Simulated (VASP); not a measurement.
# PbS (Fm-3m) in VASP: single point with LDA

Aim: the single point of PbS with LDA.

Everything below comes from runs of VASP 6.6.1. Logs are shortened: lines on timing, memory, paths and dates and some standing lists are left out, and cuts for length are marked.

### Step 1. The cell of the first run

It takes space group Fm-3m (No. 225, cubic). The conventional cell has a = 5.846 Å, b = 5.846 Å, c = 5.846 Å, α = 90.00°, β = 90.00°, γ = 90.00°. Pb (site symmetry m-3m) has 6 S at 2.92 Å as nearest neighbours. S (site symmetry m-3m) is surrounded by 6 Pb at 2.92 Å.

The cell is a database's computed one.

### Step 2. Single point, LDA (cell charge -0.04 on a uniform background (positive: holes))

Input file INCAR:

```
SYSTEM = PbS
PREC     = Accurate       ! precision mode
ENCUT    = 520            ! plane-wave cutoff, eV
EDIFF    = 1E-7           ! SCF threshold, eV
ISMEAR   = -1             ! smearing method
SIGMA    = 0.1            ! smearing width, eV
LREAL    = .FALSE.        ! projectors in reciprocal space
LASPH    = .TRUE.         ! aspherical terms in the spheres
NELM     = 60             ! most SCF steps
ALGO     = Normal         ! electronic algorithm
ISIF     = 2              ! what is computed and relaxed
LWAVE    = .FALSE.        ! write WAVECAR
LCHARG   = .FALSE.        ! write CHGCAR
GGA      = CA             ! functional
NBANDS   = 17             ! bands
NELECT   = 20.04
```

Input file KPOINTS:

```
Automatic mesh
0
G
  10 10 10
  0 0 0
```

Input file POSCAR:

```
PbS
1.0
    2.0669182215      1.1933357916      3.3752606063
   -2.0669182215      1.1933357916      3.3752606063
    0.0000000000     -2.3866715832      3.3752606063
Pb S
1 1
Direct
    0.9778184143      0.9778184143      0.9778184143
    0.4777835857      0.4777835857      0.4777835857
```

Potentials or basis: VASP PAW LDA potentials, release 64 (Pb_d, S).

Launch:

```sh
cat potpaw_LDA.64/Pb_d/POTCAR potpaw_LDA.64/S/POTCAR > POTCAR
mpirun -np 1 vasp_std > vasp.out
```

OUTCAR:

```text
SYSTEM = PbS
   PREC = Accurate
   ENCUT = 520
   EDIFF = 1E-7
   ISMEAR = -1
   LREAL = .FALSE.
   LASPH = .TRUE.
   NELM = 60
   ISIF = 2
   GGA = CA
   NELECT = 20.04

 ion  position               nearest neighbor table
   1  0.978  0.978  0.978-   2 2.92   2 2.92   2 2.92   2 2.92   2 2.92   2 2.92
   2  0.478  0.478  0.478-   1 2.92   1 2.92   1 2.92   1 2.92   1 2.92   1 2.92

  LATTYP: Found a face centered cubic cell.
 ALAT       =     5.8461244267

  Lattice vectors:

 A1 = (   2.0669182215,   1.1933357916,   3.3752606063)
 A2 = (  -2.0669182215,   1.1933357916,   3.3752606063)
 A3 = (   0.0000000000,  -2.3866715832,   3.3752606063)

Analysis of symmetry for initial positions (statically):
=====================================================================
 Subroutine PRICEL returns:
 Original cell was already a primitive cell.

 Routine SETGRP: Setting up the symmetry group for a
 face centered cubic supercell.

 Subroutine GETGRP returns: Found  6 space group operations
 (whereof  6 operations were pure point group operations)
 out of a pool of 48 trial point group operations.

The static configuration has the point symmetry C_3v.

Analysis of symmetry for dynamics (positions and initial velocities):
=====================================================================
 Subroutine PRICEL returns:
 Original cell was already a primitive cell.

 Routine SETGRP: Setting up the symmetry group for a
 face centered cubic supercell.

 Subroutine GETGRP returns: Found  6 space group operations
 (whereof  6 operations were pure point group operations)
 out of a pool of 48 trial point group operations.

The dynamic configuration has the point symmetry C_3v.

 Subroutine INISYM returns: Found  6 space group operations
 (whereof  6 operations are pure point group operations),
 and found     1 'primitive' translations

----------------------------------------------------------------------------------------

                                     Primitive cell

  volume of cell :      49.9510

  direct lattice vectors                    reciprocal lattice vectors
     2.066918221  1.193335792  3.375260606     0.241906039  0.139664517  0.098757806
    -2.066918221  1.193335792  3.375260606    -0.241906039  0.139664517  0.098757806
[... 75 lines left out ...]
 SYSTEM =  PbS
   PREC   = accura    normal or accurate (medium, high low for compatibility)
   ISTART =      0    job   : 0-new  1-cont  2-samecut
   ICHARG =      2    charge: 1-file 2-atom 10-const
   ISPIN  =      1    spin polarized calculation?
   LNONCOLLINEAR =      F non collinear calculations
   LSORBIT =      F    spin-orbit coupling
   LASPH  =      T    aspherical Exc in radial PAW
   ENCUT  =  520.0 eV  38.22 Ry    6.18 a.u.   7.69  7.69  7.69*2*pi/ulx,y,z
   NELM   =     60;   NELMIN=  2; NELMDL= -5     # of ELM steps
   EDIFF  = 0.1E-06   stopping-criterion for ELM
   LREAL  =      F    real-space projection
   EDIFFG = 0.1E-05   stopping-criterion for IOM
   NSW    =      0    number of steps for IOM
   IBRION =     -1    ionic relax: 0-MD 1-quasi-New 2-CG
   NFREE  =      0    steps in history (QN), initial steepest desc. (CG)
   ISIF   =      2    stress and relaxation
   ISYM   =      2    0-nonsym 1-usesym 2-fastsym
   POTIM  = 0.5000    time-step for ionic-motion
   TEBEG  =    0.0;   TEEND  =   0.0 temperature during run
   PSTRESS=    0.0 pullay stress
   NELECT =      20.0400    total number of electrons
   NUPDOWN=      -1.0000    fix difference up-down
   EMIN   =  10.00;   EMAX   =-10.00  energy-range for DOS
   EFERMI =   0.00;   METHOD = LEGACY
   ISMEAR =    -1;   SIGMA  =   0.10  broadening in eV -4-tet -1-fermi 0-gaus
   EFERMI_NEDOS =   21; number of points for ismear=-14 and -15
   IALGO  =     38    algorithm
   IMIX   =      4    mixing-type and parameters
     AMIX     =   0.40;   BMIX     =  1.00
     AMIX_MAG =   1.60;   BMIX_MAG =  1.00
  volume/ion in A,a.u.               =      24.98       168.54
  Fermi-wavevector in a.u.,A,eV,Ry     =   1.207422  2.281697 19.835510  1.457869
  Thomas-Fermi vector in A             =   2.343061
   LORBIT       =      0    0 simple, 1 ext, 2 COOP (PROOUT), +10 PAW based schemes
   GGA     = CA    functional components
   LHFCALC =     F    Hartree Fock is set to
   AEXX    =    0.0000 exact exchange contribution
   IVDW    =     0    specifies the selected vdW correction
   LEPSILON=     F    determine dielectric tensor
   LRPA    =     F    only Hartree local field effects (RPA)
 non-spin polarized calculation
  energy-cutoff  :      520.00
  volume of cell :       49.95
 maximum number of plane-waves:      1363
   NGX = 15   NGY = 15   NGZ = 15

 number of electron      20.0400003 magnetization

 Free energy of the ion-electron system (eV)
  ---------------------------------------------------
  ext. energy  EPLUGINS =         0.00000000
  ---------------------------------------------------
  free energy    TOTEN  =        -9.73544593 eV

  energy without entropy =       -9.72857378  energy(sigma->0) =       -9.73200985

 E-fermi :   6.7632     XC(G=0): -10.2453

 val. band max:        6.2666888909   @ k =   0.5000   0.5000   0.5000
 cond. band min:       6.7784086723   @ k =  -0.4000   0.5000  -0.4000
 fundamental gap:      0.5117197814
 Fermi energy:         6.7632305586

 k-point     1 :       0.0000    0.0000    0.0000
  band No.  band energies     occupation
      1     -10.6737      2.00000
      2     -10.6737      2.00000
      3     -10.6737      2.00000
      4     -10.6663      2.00000
      5     -10.6663      2.00000
      6      -7.7979      2.00000
[... 457 lines left out ...]
      4     -10.6250      2.00000
      5     -10.6156      2.00000
      6      -6.3508      2.00000
[... 9 lines left out ...]
     16      16.2865      0.00000
     17      16.6521      0.00000

 [... further k-points ...]
[... 5 lines left out ...]
  --------------------------------------------------------------------------------------
  -------------------------------------------------------------------------------------
  Total        0.4911903      0.4911903      0.4910485      0.0000000      0.0000000      0.0000000
  in kB       15.7549071     15.7549071     15.7503574      0.0000000      0.0000000      0.0000000
  external PRESSURE =      15.7533905 kB  Pullay stress =       0.0000000 kB

 VOLUME and BASIS-vectors are now :
 -----------------------------------------------------------------------------
  energy-cutoff  :      520.00
  volume of cell :       49.95
      direct lattice vectors                 reciprocal lattice vectors
     2.066918221  1.193335792  3.375260606     0.241906039  0.139664517  0.098757806
    -2.066918221  1.193335792  3.375260606    -0.241906039  0.139664517  0.098757806
     0.000000000 -2.386671583  3.375260606     0.000000000 -0.279329034  0.098757806

 POSITION                                       TOTAL-FORCE (eV/Angst)
 -----------------------------------------------------------------------------------
      0.00000      0.00000      9.90118         0.000000      0.000000     -0.000393
      0.00000      0.00000      4.83793         0.000000      0.000000      0.000393
 -----------------------------------------------------------------------------------
    total drift:                                0.000000      0.000000     -0.000241

  FREE ENERGIE OF THE ION-ELECTRON SYSTEM (eV)
  ---------------------------------------------------
  free  energy   TOTEN  =        -9.7354459276 eV

  energy  without entropy=       -9.7285737792  energy(sigma->0) =       -9.73200985
```

It took 32 s on 1 thread of Intel Xeon 6975P-C (Granite Rapids), shared host; peak memory 0.22 GiB.

Results:

| Item | Value |
| --- | --- |
| Free energy | -9.7354 eV |
| Band gap on the k mesh | none (metal or under the smearing width) |

Caveat: the cell carries a net charge on a neutralising background, which shifts energy and pressure; the cell is charged against a uniform background, so pressure and absolute levels hang on convention. The run has no spin-orbit coupling, so splittings on Pb are missing.
